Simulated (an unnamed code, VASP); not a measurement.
# TaC in two plane-wave programs, part 2 of 2

One calculation is typed for both programs; each brings its own data sets. How far apart do they land? The cell is taken from a series of runs on this material, whose earlier steps may have relaxed, scaled, displaced or heated it; both programs get it as it stands.

VASP 6.6.1 and the unnamed code.

So far: The starting structure; VASP: zone-centre phonons, LDA, pair 1.

### 3. The unnamed code: zone-centre phonons, LDA, pair 1

Level of this step: the unnamed code beside VASP: Kohn-Sham DFT, plane waves, LDA (unnamed code).

The unnamed code runs on its PAW soft_1 files.

The same cell, functional (in two slightly different forms), mesh and smearing now go to the unnamed code, which takes its cutoff from its data sets.

input.yaml

```yaml
crystal:
  lattice:
    - [0.0, 2.1848155343, 2.2124199745]
    - [2.1848155343, 0.0, 2.2124199745]
    - [2.1848155343, 2.1848155343, 0.0]
  atoms:
    - { symbol: C, position: [0.5, 0.5, 0.5] }
    - { symbol: Ta, position: [0.0, 0.0, 0.0] }
kpoints:
  mp_grid: { grid: [16, 16, 16] }
hamiltonian:
  xc: lda
  pseudopotentials: { kind: paw, paw: { folder: soft_1 }, xc_functional: pbe }
scf:
  occupations: { method: methfessel_paxton, width: 0.2 }
output:
  eigenvalues: true
phonons:
  method: dfpt
```

Run with:

```
> dft run input.yaml --threads 4 --pin off --max-ram 10240MiB --backend cpu --events-out ev --progress --plain --runs-dir out
```

Numbers of over 12 decimals in the logs are rounded to 6 here.

Output:

```text
zone centre: on kpoints.mp_grid the ground state, and the responses unless they are solved on pairs of k-points, stand on 621 of the mesh's 4096 k-points, reduced under 8 symmetry operations, with k and −k counted as one. Each operation leaves every solved displacement unchanged or reverses it
Engine: dft, x86_64-unknown-linux-gnu
Pseudopotentials: kind: paw
Pseudopotential: C, paw, valence charge 4, recommended cutoff 420 eV (normal), soft_1/C.paw
Pseudopotential: Ta, paw, valence charge 13, recommended cutoff 420 eV (normal), soft_1/Ta.paw
Functional definition: SPW92
  exchange = slater_x
  correlation = pw_c
Crystal: 2 atoms, lattice volume = 21.122 Å³
Basis set: ecut = 420 eV, 411 PW (Γ), exchange–correlation on 48×48×48 points (8 copies of the dense FFT grid, shifted against one another)
Bands: 13, of which v1, the nominal top of the filled ones, is band 9 counted from 1 (8 counted from 0)
Symmetry: 16 space group operations
k-points: 621 of 4096 (irreducible under 8 space group operations)
Non-local potential: C, projectors of the file, l = 0: 2, l = 1: 2, l = 2: 1
Non-local potential: Ta, projectors of the file, l = 0: 3, l = 1: 2, l = 2: 2, l = 3: 1
PAW form: soft (Blöchl's): semilocal exchange-correlation on the pseudo side does not see the compensation charge
PAW frozen core: C, regenerated for the run's functional, and the local potential with it (the file was generated under x = pbe(κ = 0.804, μ = 0.219515), c = pbe(β = 0.066725))
PAW frozen core: Ta, regenerated for the run's functional, and the local potential with it (the file was generated under x = pbe(κ = 0.804, μ = 0.219515), c = pbe(β = 0.066725))
PAW one-centre angular grid: C, 110 points (default); XC on 64 Gauss nodes
PAW one-centre angular grid: Ta, 590 points (default); XC on 64 Gauss nodes
Initial density: superposition of atomic densities (chi_scale 0.1, normalization cell, long waves kept (reshape's long-wave potential 0.00 eV rms))
Initial wavefunctions: pseudopotential atomic-orbital guess
Functional: x = slater, c = lda
SCF iter   1: F=—  HF=-9928.654921 eV  |F-HF|=—  |Δ(HF+E_count)|=         —  Δρ=1.12e-1  dr2=3.58e0  ethr=3.10e-3  ⟨swp⟩=5.0  Hψ=87100  notcnv=0
automatic band count: the SCF goes on with 17 bands, as 13 were too few: they end inside the smearing window of the response
preconditioner: auto → none  [metal: Δε(μ)=0.009 eV  Ē_g=15.722 eV  σ=0.200 eV  W_gap=0.04  n_scr=8 (ndim 8)  ℏωp=24.2 eV  f_vac=0.000  D(μ)=0.62/eV (n_scr^D=0)  sad-step TF]
SCF iter   2: F=—  HF=-9928.244200 eV  |F-HF|=—  |Δ(HF+E_count)|=   4.11e-1  S|Δr|=    0.00e0  Δρ=8.24e-2  dr2=1.98e0  ethr=3.10e-3  ⟨swp⟩=1.8  Hψ=16410  notcnv=0  defer=626
SCF iter   3: F=—  HF=-9927.742771 eV  |F-HF|=—  |Δ(HF+E_count)|=   5.01e-1  S|Δr|=    0.00e0  Δρ=1.76e-2  dr2=8.51e-2  ethr=3.10e-3  ⟨swp⟩=2.1  Hψ=14840  notcnv=0  defer=626
SCF iter   4: F=—  HF=-9927.720593 eV  |F-HF|=—  |Δ(HF+E_count)|=   2.22e-2  S|Δr|=    0.00e0  Δρ=8.61e-4  dr2=7.52e-5  ethr=5.01e-4  ⟨swp⟩=1.1  Hψ=15299  notcnv=0  defer=1596
SCF iter   5: F=—  HF=-9927.720661 eV  |F-HF|=—  |Δ(HF+E_count)|=   6.73e-5  S|Δr|=    0.00e0  Δρ=1.09e-4  dr2=1.08e-6  ethr=4.43e-7  ⟨swp⟩=2.2  Hψ=12044  notcnv=0  defer=1612
SCF iter   6: F=—  HF=-9927.720660 eV  |F-HF|=—  |Δ(HF+E_count)|=   4.32e-7  S|Δr|=    0.00e0  Δρ=1.45e-5  dr2=3.66e-8  ethr=6.34e-9  ⟨swp⟩=2.2  Hψ=12642  notcnv=0  defer=1659
SCF iter   7: F=—  HF=-9927.720660 eV  |F-HF|=—  |Δ(HF+E_count)|=   6.27e-9  S|Δr|=    0.00e0  Δρ=1.95e-6  dr2=5.99e-10  ethr=2.15e-10  ⟨swp⟩=2.0  Hψ=11195  notcnv=0  defer=1659
SCF iter   8: F=-9927.720660 eV  HF=-9927.720660 eV  |F-HF|=1.82e-12  |Δ(HF+E_count)|=  7.46e-11  S|Δr|=    0.00e0  Δρ=2.01e-7  dr2=5.71e-12  ethr=1.00e-12  ⟨swp⟩=9.5  Hψ=56032  notcnv=0
SCF 1 converged in 8 iterations: F = -9927.720660 eV  dr2 = 5.71e-12
  greatest PAW one-centre occupation: 0.999 electrons in one spin orbital (limit 2), on the Ta atom at site 1 (counted from 0), in its partial waves of l = 0
DFPT response loops at Γ: preconditioner auto → Kerker (q_TF=auto, 2.631 Å⁻¹) (partly filled bands, converged f_vac=0.000); β = 1.00, the filter's whole step (`scf.mixing.beta` (0.50) is not read by the response loops under this deck's `scf.mixing.preconditioner`; to damp them name `kerker` or `kerker_dos`, under which they read `scf.mixing.beta`, and type it under 1.00, their step now; both keys bind the ground state too); Broyden in place of MSR1
SCF converged after 8 iterations
Stability not checked: this state was not tested for a lower state beside it, because cold or Methfessel-Paxton smearing, or corrected tetrahedra, fill the levels in a way that the test cannot read (fill_not_monotonic; see scf.lower_state_search)
Free energy (F): -9927.720660 eV
Harris-Foulkes:  -9927.720660 eV  (|F-HF|=1.82e-12)
Internal energy: -9927.723030 eV  (E = F + TS)
E sigma→0 (E₀):  -9927.721253 eV
Entropy (-TS):   0.002370 eV (1.185 meV/atom)
Fermi energy:    20.521034 eV
--- Per-component energies (eV) ---
  E_band       = -54.759601
  E_kinetic    = 484.274594
  E_local      = -524.279938  (includes V_loc(G=0)·N_el)
  E_nonlocal   = 18.948903
  E_hartree    = 188.857460
  E_xc         = -367.758370
  E_vxc        = -295.094451  (∫ρ·V_xc dr)
  E_paw        = -8150.445948  (= ΣΔE_a)
  E_vpaw       = -116.323716  (= ΣTr[D̂ρ^β])
  E_aug_tail   = 0.000119  (compensation charges beyond the density's cutoff)
  E_ewald      = -1577.641680
  E_core_change = 0.321830  (= ΣΔE_core)
  E_smearing   = 0.002370  (= −TS)
  E_closure    = 0.000000  (closes the sum)
  Σ components = -9927.720660   (vs F -9927.720660, Δ=0.00e0)
--- Band table (eV; the first three rows and the last of 621) ---
  k-point 0: bands = [... 5 lower, 19.0072, 19.1618, 19.1618, 20.0104, 20.0899, 20.0899, 21.1480, 21.3352, ... 4 higher]
  k-point 1: bands = [... 5 lower, 18.5081, 18.8175, 18.9251, 19.6315, 19.6829, 20.4340, 22.0315, 22.2092, ... 4 higher]
  k-point 2: bands = [... 5 lower, 17.4751, 17.9380, 18.0269, 19.7931, 19.8440, 20.8762, 23.4312, 23.6259, ... 4 higher]
  k-point 620: bands = [... 5 lower, 15.7497, 15.9150, 18.8931, 18.8931, 23.3329, 24.9033, 24.9033, 27.8209, ... 4 higher]
--- Phonons (Γ-DFPT): 4 representative perturbations + reference, on 621 of 4096 k-points (Σ response iterations 12) ---
  k mesh reduced under 8 symmetry operations, with k and −k counted as one. Each operation leaves every solved displacement unchanged or reverses it
  ASR residual: 1.591e-4 → 0.000e0 eV/Å²; symmetrization residual: 8.087e-7 eV/Å²
  ASR residual per site (eV/Å²): 1.59e-4 7.83e-5
  Γ frequencies (cm⁻¹): 0.00 0.00 0.00 558.93 610.00 610.00
  non-analytic LO–TO correction: not included (Born effective charges unavailable; polar crystals: no LO–TO splitting at Γ)
```

Run time: 23 s. Hardware: 4 threads of Intel Xeon at 2.70GHz, shared host; peak memory 0.83 GiB.

### 4. Side by side

Known differences besides the potentials themselves: the two LDA forms differ slightly; the data sets hold 17 valence electrons in the unnamed code (on its PAW soft_1 files) and 15 in VASP; the cutoff is 420 eV in the unnamed code and 600 eV in VASP; VASP's log shows a relativistic correction to its local exchange, the unnamed code's none. Total energies have different zeros and are not compared.

Compared:

```
                  quantity  unnamed  VASP  difference
     optical mode 1 (cm⁻¹)   558.9  561.1     -0.38 %
optical mode 2 to 3 (cm⁻¹)   610.0  612.1     -0.35 %
```

Modes are paired by rising frequency, not by their patterns, so a pair may set unlike modes beside each other; they are those without the splitting of longitudinal modes.

### 5. VASP: zone-centre phonons, LDA, pair 2

Second derivatives magnify differences that forces hide, and they need a tight electronic threshold. The cell compared in this pair holds 21.87 Å³, against 21.12 Å³ for the pair before.

INCAR

```
SYSTEM = TaC
PREC = Accurate
ENCUT = 600
EDIFF = 1E-08
NELM = 120
ISMEAR = 1
SIGMA = 0.2
LREAL = .FALSE.
ALGO = Normal
GGA = CA
NBANDS = 13
LASPH = .TRUE.
LORBIT = 11
LWAVE = .FALSE.
LCHARG = .FALSE.
ISIF = 2
IBRION = 8
GGA_COMPAT = .FALSE.
KPAR = 2
```

POSCAR

```
TaC
1.0
    0.0000000000      2.2289532219      2.2013017308
    2.2289532219      0.0000000000      2.2013017308
    2.2289532219      2.2289532219      0.0000000000
C Ta
1 1
Direct
    0.5000000000      0.5000000000      0.5000000000
    0.0000000000      0.0000000000      0.0000000000
```

KPOINTS

```
Automatic mesh
0
Gamma
16 16 16
0 0 0
```

PAW data sets: C and Ta_pv (LDA family, release 64).

Run with:

```
> mpirun -np 2 vasp_std
```

Output:

```text
[... set-up lines as in an earlier step ...]
 entering main loop
       N       E                     dE             d eps       ncg     rms          rms(c)
DAV:   1     0.862579700062E+02    0.86258E+02   -0.86979E+03  9074   0.126E+03
DAV:   2    -0.247569077603E+02   -0.11101E+03   -0.10605E+03 10804   0.317E+02
DAV:   3    -0.277575947188E+02   -0.30007E+01   -0.29669E+01 11282   0.464E+01
DAV:   4    -0.277810719697E+02   -0.23477E-01   -0.23466E-01 10005   0.439E+00
[...]
DAV:  13    -0.242857395419E+02    0.67163E-07   -0.46695E-08 11422   0.211E-03    0.345E-03
DAV:  14    -0.242857394743E+02    0.67622E-07   -0.17176E-07 10694   0.273E-03    0.335E-04
DAV:  15    -0.242857394755E+02   -0.12255E-08   -0.58177E-09  5513   0.626E-04
   1 F= -.24285739E+02 E0= -.24286587E+02  d E =0.254328E-02
 Linear response reoptimize wavefunctions to high precision
DAV:   1    -0.242857394756E+02   -0.12460E-09   -0.42444E-10  6382   0.179E-04
DAV:   2    -0.242857394756E+02   -0.17280E-10   -0.69846E-11  4897   0.636E-05
 Linear response DOF=           4
 Linear response progress:
[...]
RMM:  14    -0.167975016895E+00   -0.24843E-07   -0.24821E-08 27158   0.385E-05    0.341E-06
RMM:  15    -0.167975038310E+00   -0.21416E-07   -0.12787E-08 28294   0.260E-05    0.244E-06
RMM:  16    -0.167975043099E+00   -0.47885E-08   -0.99871E-09 20643   0.164E-05    0.247E-06
 first order change of Fermi-energy   0.12771E-06
 force on displaced ion       2 direction 1 : -12.108   0.000   0.000
 Linear response progress:
  Degree of freedom:   4/  4
       N       E                     dE             d eps       ncg     rms          rms(c)
RMM:   1    -0.138894094421E+00   -0.13889E+00    0.10973E+01  9428   0.262E+01
RMM:   2    -0.168369212902E+00   -0.29475E-01   -0.29320E-02 14414   0.161E+00    0.125E-01
RMM:   3    -0.167328215437E+00    0.10410E-02   -0.13482E-03 16397   0.257E-01    0.608E-02
RMM:   4    -0.166603948029E+00    0.72427E-03   -0.24015E-04 17527   0.114E-01    0.217E-02
[...]
RMM:  15    -0.166386229637E+00   -0.71381E-07   -0.22518E-08 16100   0.314E-05    0.238E-06
RMM:  16    -0.166386280122E+00   -0.50484E-07   -0.96674E-09 17090   0.220E-05    0.906E-07
RMM:  17    -0.166386287672E+00   -0.75503E-08   -0.68066E-09 15544   0.120E-05    0.103E-06
 first order change of Fermi-energy   0.22754E-03
 force on displaced ion       2 direction 3 :   0.000   0.000 -14.315
 Linear response finished
```

OUTCAR, selected parts (step 5):

```text
  Total       -0.9919512     -0.9919512      0.2276788      0.0000000     -0.0000000      0.0000000
  in kB      -72.6590022    -72.6590022     16.6771465      0.0000000     -0.0000000      0.0000000
  external PRESSURE =     -42.8802859 kB  Pullay stress =       0.0000000 kB

 POSITION                                       TOTAL-FORCE (eV/Angst)
 -----------------------------------------------------------------------------------
      2.22895      2.22895      2.20130         0.000000      0.000000      0.000000
      0.00000      0.00000      0.00000         0.000000      0.000000      0.000000
 -----------------------------------------------------------------------------------
    total drift:                                0.000000      0.000000      0.000000

[... 1 part as in an earlier step ...]

[... 1 further part left out ...]
```

### 6. The unnamed code: zone-centre phonons, LDA, pair 2

The same cell, functional (in two slightly different forms), mesh and smearing now go to the unnamed code, which takes its cutoff from its data sets.

The cell is taken from a series of runs on this material, whose earlier steps may have relaxed, scaled, displaced or heated it; both programs get it as it stands.

input.yaml, the sections that differ from step 3:

```yaml
crystal:
  lattice:
    - [0.0, 2.2289532219, 2.2013017308]
    - [2.2289532219, 0.0, 2.2013017308]
    - [2.2289532219, 2.2289532219, 0.0]
  atoms:
    - { symbol: C, position: [0.5, 0.5, 0.5] }
    - { symbol: Ta, position: [0.0, 0.0, 0.0] }
# kpoints, hamiltonian, scf, output, phonons: as in step 3
```

Run with:

```
> dft run input.yaml --threads 4 --pin off --max-ram 10240MiB --backend cpu --events-out ev --progress --plain --runs-dir out
```

Output:

```text
[...]
Crystal: 2 atoms, lattice volume = 21.873 Å³
Basis set: ecut = 420 eV, 411 PW (Γ), exchange–correlation on 48×48×48 points (8 copies of the dense FFT grid, shifted against one another)
Bands: 13, of which v1, the nominal top of the filled ones, is band 9 counted from 1 (8 counted from 0)
Symmetry: 16 space group operations
k-points: 621 of 4096 (irreducible under 8 space group operations)
[...]
k-point 2: bands = [... 5 lower, 16.8030, 17.2619, 17.3448, 19.0598, 19.1085, 20.0945, 22.5572, 22.7242, ... 4 higher]
  k-point 620: bands = [... 5 lower, 15.1611, 15.3617, 18.0106, 18.0106, 22.4318, 23.9112, 23.9112, 26.8383, ... 4 higher]
[...]
ASR residual: 1.245e-4 → 0.000e0 eV/Å²; symmetrization residual: 8.652e-7 eV/Å²
  ASR residual per site (eV/Å²): 1.24e-4 5.64e-5
  Γ frequencies (cm⁻¹): 0.00 0.00 0.00 538.52 538.52 585.97
[...]
[key lines of the parts left out:]
SCF converged after 8 iterations
Free energy (F): -9927.721588 eV
Fermi energy:    19.759009 eV
```

Elapsed: 28 s, on 4 threads of Intel Xeon at 2.70GHz, shared host; peak memory 0.84 GiB.

### 7. Side by side

What differs besides the data sets and the points named for the pairs above, as far as they apply: the data sets hold 17 valence electrons in the unnamed code (on its PAW soft_1 files) and 15 in VASP. Total energies have different zeros and are not compared.

The two programs side by side:

| quantity | unnamed code | VASP | difference |
| --- | --- | --- | --- |
| optical mode 1 to 2 (cm⁻¹) | 538.5 | 540.7 | -0.41 % |
| optical mode 3 (cm⁻¹) | 586.0 | 588.0 | -0.34 % |

Modes are paired by rising frequency, not by their patterns, so a pair may set unlike modes beside each other; they are those without the splitting of longitudinal modes.

### 8. Summary of results

```json
{
 "r.m.s. difference of the optical zone-centre modes, each program's sorted by frequency (zone-centre phonons, LDA, pair 1)": "2.1 cm⁻¹",
 "r.m.s. difference of the optical zone-centre modes, each program's sorted by frequency (zone-centre phonons, LDA, pair 2)": "2.2 cm⁻¹"
}
```

The r.m.s. difference of the optical zone-centre modes, each program's sorted by frequency is 2.1 cm⁻¹ (zone-centre phonons, LDA, pair 1). The data sets hold unlike numbers of valence electrons (17 in the unnamed code and 15 in VASP), so part of the differences may come from the potentials. How closely two codes agree says nothing of how well the functional describes the real material.

[Lines on the potential files, build, host, timing and source positions are cut from VASP's logs without a mark.]

[Logs are printed without paths, hosts, clocks, repeated set-up lines and the standing remarks that a program may print on its own settings, such as how far it seeks lower states.]

[Hosts, paths, dates, database ids (printed as entryN), source tags and the programs' standing remarks are cut or masked in the printed files.]

[VASP runs that did not converge can be left out without a line of their own.]
